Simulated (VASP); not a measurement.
# TiH8N2F6 (C2/m) in VASP: electric field gradients with r2SCAN

Aim: the electric field gradients of TiH8N2F6 with r2SCAN.

Program: VASP 6.6.1. These are calculated values, not measurements. Logs are shortened: lines on timing, memory, paths and dates and some standing lists are left out, and cuts for length are marked.

**1. The cell of the first run**

The structure is monoclinic, space group C2/m (No. 12). The conventional cell has a = 9.932 Å, b = 5.740 Å, c = 4.760 Å, α = 90.00°, β = 90.44°, γ = 90.00°. Within 2.5 Å of Ti (site symmetry 2/m) lie 6 F at 1.88 Å. Within 1.4 Å of H (site symmetry m) lie 1 N at 1.02 Å. Within 1.4 Å of H (site symmetry 1) lie 1 N at 1.02 Å. H (site symmetry m) has 1 N at 1.02 Å within 1.4 Å. N (site symmetry m) has 4 H at 1.02 Å within 1.4 Å. F (site symmetry 1) has 1 Ti at 1.88 Å and 3 H at 2.12 to 2.16 Å within 2.5 Å. Within 2.5 Å of F (site symmetry m) lie 1 Ti at 1.88 Å and 3 H at 2.14 to 2.16 Å.

**2. Electric field gradients, r2SCAN**

POSCAR reads:

```
TiH8N2F6
1.0
    4.9658253014     -2.8699339396      0.0000000000
    4.9658253014      2.8699339396      0.0000000000
   -0.0364458181      0.0000000000      4.7593856177
Ti H N F
1 8 2 6
Direct
    0.0000000000      0.0000000000      0.0000000000
    0.6654596500      0.6654596500      0.0277077200
    0.3345403500      0.3345403500      0.9722922800
    0.4288802700      0.1370535300      0.6914098000
    0.1370535300      0.4288802700      0.6914098000
    0.4292052500      0.4292052500      0.6873972300
    0.5711197300      0.8629464700      0.3085902000
    0.8629464700      0.5711197300      0.3085902000
    0.5707947500      0.5707947500      0.3126027700
    0.6675365000      0.6675365000      0.2429932300
    0.3324635000      0.3324635000      0.7570067700
    0.3118433000      0.8433087800      0.7764000600
    0.8431781700      0.8431781700      0.7754677400
    0.8433087800      0.3118433000      0.7764000600
    0.6881567000      0.1566912200      0.2235999400
    0.1568218300      0.1568218300      0.2245322600
    0.1566912200      0.6881567000      0.2235999400
```

INCAR.step1 reads:

```
PREC = Accurate
ENCUT = 520
ISMEAR = -1
SIGMA = 0.02
LREAL = Auto
LASPH = True
NELM = 100
NBANDS = 50
GGA = PE
ALGO = Normal
EDIFF = 1E-4
LWAVE = True
LCHARG = False
```

INCAR.step2 reads:

```
PREC = Accurate
ENCUT = 520
EDIFF = 1E-8
ISMEAR = -1
SIGMA = 0.02
LREAL = Auto
LASPH = True
NELM = 100
ALGO = Normal
ISIF = 2
LWAVE = False
LCHARG = False
METAGGA = R2SCAN
LMIXTAU = True
LEFG = True
NBANDS = 50
ISTART = 1
```

KPOINTS reads:

```
Automatic mesh
0
Gamma
  5 5 5
```

Potentials or basis: VASP PAW PBE potentials, release 64 (Ti_sv, H, N, F).

On the command line:

```console
cat potpaw_PBE.64/Ti_sv/POTCAR potpaw_PBE.64/H/POTCAR potpaw_PBE.64/N/POTCAR potpaw_PBE.64/F/POTCAR > POTCAR
cp INCAR.step1 INCAR
mpirun -np 1 vasp_std > vasp.out
cp INCAR.step2 INCAR
mpirun -np 1 vasp_std > vasp.out
```

OUTCAR:

```text
PREC = Accurate
   ENCUT = 520
   EDIFF = 1E-8
   ISMEAR = -1
   LREAL = Auto
   LASPH = True
   NELM = 100
   ISIF = 2
   METAGGA = R2SCAN
   ISTART = 1

 ion  position               nearest neighbor table
   1  0.000  0.000  0.000-  13 1.88  16 1.88  14 1.88  15 1.88  12 1.88  17 1.88
   2  0.665  0.665  0.028-  10 1.02
   3  0.335  0.335  0.972-  11 1.02
   4  0.429  0.137  0.691-  11 1.02
   5  0.137  0.429  0.691-  11 1.02
   6  0.429  0.429  0.687-  11 1.02
   7  0.571  0.863  0.309-  10 1.02
   8  0.863  0.571  0.309-  10 1.02
   9  0.571  0.571  0.313-  10 1.02
  10  0.668  0.668  0.243-   9 1.02   8 1.02   7 1.02   2 1.02
  11  0.332  0.332  0.757-   6 1.02   5 1.02   4 1.02   3 1.02
  12  0.312  0.843  0.776-   1 1.88
  13  0.843  0.843  0.775-   1 1.88
  14  0.843  0.312  0.776-   1 1.88
  15  0.688  0.157  0.224-   1 1.88
  16  0.157  0.157  0.225-   1 1.88
  17  0.157  0.688  0.224-   1 1.88

  LATTYP: Found a base centered monoclinic cell.
 ALAT       =     9.9316506028
 B/A-ratio  =     0.5779369521
 C/A-ratio  =     0.4792280106
 COS(beta)  =    -0.0076574484

  Lattice vectors:

 A1 = (   4.9658253014,  -2.8699339396,   0.0000000000)
 A2 = (   4.9658253014,   2.8699339396,   0.0000000000)
 A3 = (  -0.0364458181,   0.0000000000,   4.7593856177)

Analysis of symmetry for initial positions (statically):
=====================================================================
 Subroutine PRICEL returns:
 Original cell was already a primitive cell.

 Routine SETGRP: Setting up the symmetry group for a
 base centered monoclinic supercell.

 Subroutine GETGRP returns: Found  4 space group operations
 (whereof  4 operations were pure point group operations)
 out of a pool of  4 trial point group operations.

The static configuration has the point symmetry C_2h.

Analysis of symmetry for dynamics (positions and initial velocities):
=====================================================================
 Subroutine PRICEL returns:
 Original cell was already a primitive cell.

 Routine SETGRP: Setting up the symmetry group for a
 base centered monoclinic supercell.

[... 1415 lines left out ...]
 [bands above 48 left out]

------------------------ aborting loop because EDIFF is reached ----------------------------------------

  FORCE on cell =-STRESS in cart. coord.  units (eV):
  Direction    XX          YY          ZZ          XY          YZ          ZX
  --------------------------------------------------------------------------------------
  -------------------------------------------------------------------------------------
  Total        0.6204180      0.5535579      0.5114248      0.0000000      0.0000000      0.0503626
  in kB        7.3274146      6.5377670      6.0401554      0.0000000      0.0000000      0.5948047
  external PRESSURE =       6.6351123 kB  Pullay stress =       0.0000000 kB

 VOLUME and BASIS-vectors are now :
 -----------------------------------------------------------------------------
  energy-cutoff  :      520.00
  volume of cell :      135.66
      direct lattice vectors                 reciprocal lattice vectors
     4.965825301 -2.869933940  0.000000000     0.100688198 -0.174220038  0.000771037
     4.965825301  2.869933940  0.000000000     0.100688198  0.174220038  0.000771037
    -0.036445818  0.000000000  4.759385618     0.000000000  0.000000000  0.210111153

 POSITION                                       TOTAL-FORCE (eV/Angst)
 -----------------------------------------------------------------------------------
      0.00000      0.00000      0.00000        -0.000000      0.000000      0.000000
      6.60810      0.00000      0.13187        -0.006230      0.000000     -0.001276
      3.28710      0.00000      4.62751         0.006230      0.000000      0.001276
      2.78513     -0.83752      3.29069        -0.009195     -0.012212     -0.008616
      2.78513      0.83752      3.29069        -0.009195      0.012212     -0.008616
      4.23766      0.00000      3.27159         0.013188      0.000000     -0.013588
[... 9 lines left out ...]
      1.54932      0.00000      1.06864         0.040203      0.000000      0.020792
      4.18722      1.52527      1.06420        -0.014621     -0.025262      0.009910
 -----------------------------------------------------------------------------------
    total drift:                                0.000000     -0.000000      0.000000

  FREE ENERGIE OF THE ION-ELECTRON SYSTEM (eV)
  ---------------------------------------------------
  free  energy   TOTEN  =      -107.6716211041 eV

  energy  without entropy=     -107.6716211041  energy(sigma->0) =     -107.67162110

 Electric field gradients (V/A^2)
---------------------------------------------------------------------
 ion       V_xx      V_yy      V_zz      V_xy      V_xz      V_yz
---------------------------------------------------------------------
   1      -3.754    -3.114     6.868    -0.000    -0.507    -0.000
   2     -15.391   -15.450    30.841    -0.000     0.567    -0.000
   3     -15.391   -15.450    30.841    -0.000     0.567    -0.000
   4      -5.512    16.561   -11.049    19.481     7.659    13.184
   5      -5.512    16.561   -11.049   -19.481     7.659   -13.184
   6      27.423   -16.899   -10.524     0.000   -16.051    -0.000
[... 9 lines left out ...]
  16      24.145   -18.042    -6.103    -0.000    35.439    -0.000
  17      -7.465    14.040    -6.575    18.674   -17.866   -30.620
---------------------------------------------------------------------

 Electric field gradients after diagonalization (V/A^2)
 (convention: |V_zz| > |V_xx| > |V_yy|)
----------------------------------------------------------------------
 ion       V_xx      V_yy      V_zz     asymmetry (V_yy - V_xx)/ V_zz
----------------------------------------------------------------------
   1      -3.778    -3.114     6.892       0.096
   2     -15.450   -15.398    30.848       0.002
   3     -15.450   -15.398    30.848       0.002
   4     -16.867   -16.305    33.172       0.017
   5     -16.867   -16.305    33.172       0.017
   6     -16.899   -16.403    33.302       0.015
[... 9 lines left out ...]
  16     -29.510   -18.042    47.553       0.241
  17     -29.645   -18.260    47.905       0.238
----------------------------------------------------------------------

           NMR quadrupolar parameters

 Cq : quadrupolar parameter    Cq=e*Q*V_zz/h
 eta: asymmetry parameters     (V_yy - V_xx)/ V_zz
 Q  : nuclear electric quadrupole moment in mb (millibarn)
----------------------------------------------------------------------
 ion       Cq(MHz)       eta       Q (mb)
----------------------------------------------------------------------
   1       0.017       0.096       1.000
   2       0.075       0.002       1.000
   3       0.075       0.002       1.000
   4       0.080       0.017       1.000
   5       0.080       0.017       1.000
   6       0.081       0.015       1.000
[... 9 lines left out ...]
  16       0.115       0.241       1.000
  17       0.116       0.238       1.000
----------------------------------------------------------------------
```

OSZICAR.step1:

```text
N       E                     dE             d eps       ncg     rms          rms(c)
DAV:   1     0.657126037553E+03    0.65713E+03   -0.38386E+04  3900   0.145E+03
DAV:   2    -0.315775749978E+02   -0.68870E+03   -0.66016E+03  4622   0.388E+02
DAV:   3    -0.999051087736E+02   -0.68328E+02   -0.67775E+02  4760   0.133E+02
DAV:   4    -0.102384223903E+03   -0.24791E+01   -0.24744E+01  5424   0.236E+01
DAV:   5    -0.102434622182E+03   -0.50398E-01   -0.50384E-01  4928   0.317E+00    0.262E+01
DAV:   6    -0.906400390524E+02    0.11795E+02   -0.33457E+01  4856   0.536E+01    0.892E+00
DAV:   7    -0.906290718043E+02    0.10967E-01   -0.38616E+00  4918   0.141E+01    0.783E+00
DAV:   8    -0.905646057233E+02    0.64466E-01   -0.31387E-01  5326   0.538E+00    0.302E+00
DAV:   9    -0.905694289015E+02   -0.48232E-02   -0.13466E-01  4692   0.262E+00    0.418E-01
DAV:  10    -0.905704416355E+02   -0.10127E-02   -0.17848E-02  5248   0.758E-01    0.349E-01
DAV:  11    -0.905711320483E+02   -0.69041E-03   -0.34615E-03  4678   0.661E-01    0.114E-01
DAV:  12    -0.905709105245E+02    0.22152E-03   -0.50563E-04  4368   0.252E-01    0.133E-02
DAV:  13    -0.905709246609E+02   -0.14136E-04   -0.56212E-05  2768   0.442E-02
   1 F= -.90570925E+02 E0= -.90570925E+02  d E =-.146382E-13
```

It took 20 min on 1 thread of Intel Xeon 6975P-C (Granite Rapids), shared host; peak memory 0.39 GiB.

What came out:

- Free energy: -107.6716 eV
- Pressure: 0.7 GPa
- Largest force: 0.045 eV/Å
- Band gap on the k mesh: 5.47 eV (least direct gap 5.48 eV)
- Largest electric field gradient by atom: Ti +6.9; H +30.8, +33.2, +33.3 (each value once); N -3.7; F +47.9, +47.6 (each value once) V/Å²

Forces on the atoms (eV/Å):
```
Ti   0.000  0.000  0.000
H   -0.006  0.000 -0.001
H    0.006  0.000  0.001
H   -0.009 -0.012 -0.009
H   -0.009  0.012 -0.009
H    0.013  0.000 -0.014
H    0.009  0.012  0.009
H    0.009 -0.012  0.009
H   -0.013  0.000  0.014
N    0.006  0.000 -0.001
N   -0.006  0.000  0.001
F    0.015 -0.025 -0.010
F   -0.040  0.000 -0.021
F    0.015  0.025 -0.010
F   -0.015  0.025  0.010
F    0.040  0.000  0.021
F   -0.015 -0.025  0.010
```

Stress tensor (GPa, compression positive):
```
0.73 0.00 0.06
0.00 0.65 0.00
0.06 0.00 0.60
```

Electric field gradients, principal values (V/Å²):
| atom | least | middle | greatest (by size) |
| --- | --- | --- | --- |
| 1 Ti | -3.114 | -3.778 | 6.892 |
| 2 H | -15.398 | -15.450 | 30.848 |
| 3 H | -15.398 | -15.450 | 30.848 |
| 4 H | -16.305 | -16.867 | 33.172 |
| 5 H | -16.305 | -16.867 | 33.172 |
| 6 H | -16.403 | -16.899 | 33.302 |
| 7 H | -16.305 | -16.867 | 33.172 |
| 8 H | -16.305 | -16.867 | 33.172 |
| 9 H | -16.403 | -16.899 | 33.302 |
| 10 N | 1.761 | 1.896 | -3.657 |
| 11 N | 1.761 | 1.896 | -3.657 |
| 12 F | -18.260 | -29.645 | 47.905 |
| 13 F | -18.042 | -29.510 | 47.553 |
| 14 F | -18.260 | -29.645 | 47.905 |
| 15 F | -18.260 | -29.645 | 47.905 |
| 16 F | -18.042 | -29.510 | 47.553 |
| 17 F | -18.260 | -29.645 | 47.905 |

Caveat: without QUAD_EFG the Cq values of the log hold for a quadrupole moment of 1 mb, not for the nuclei; the PAW data sets were made with another functional, which shifts forces and pressure a little.
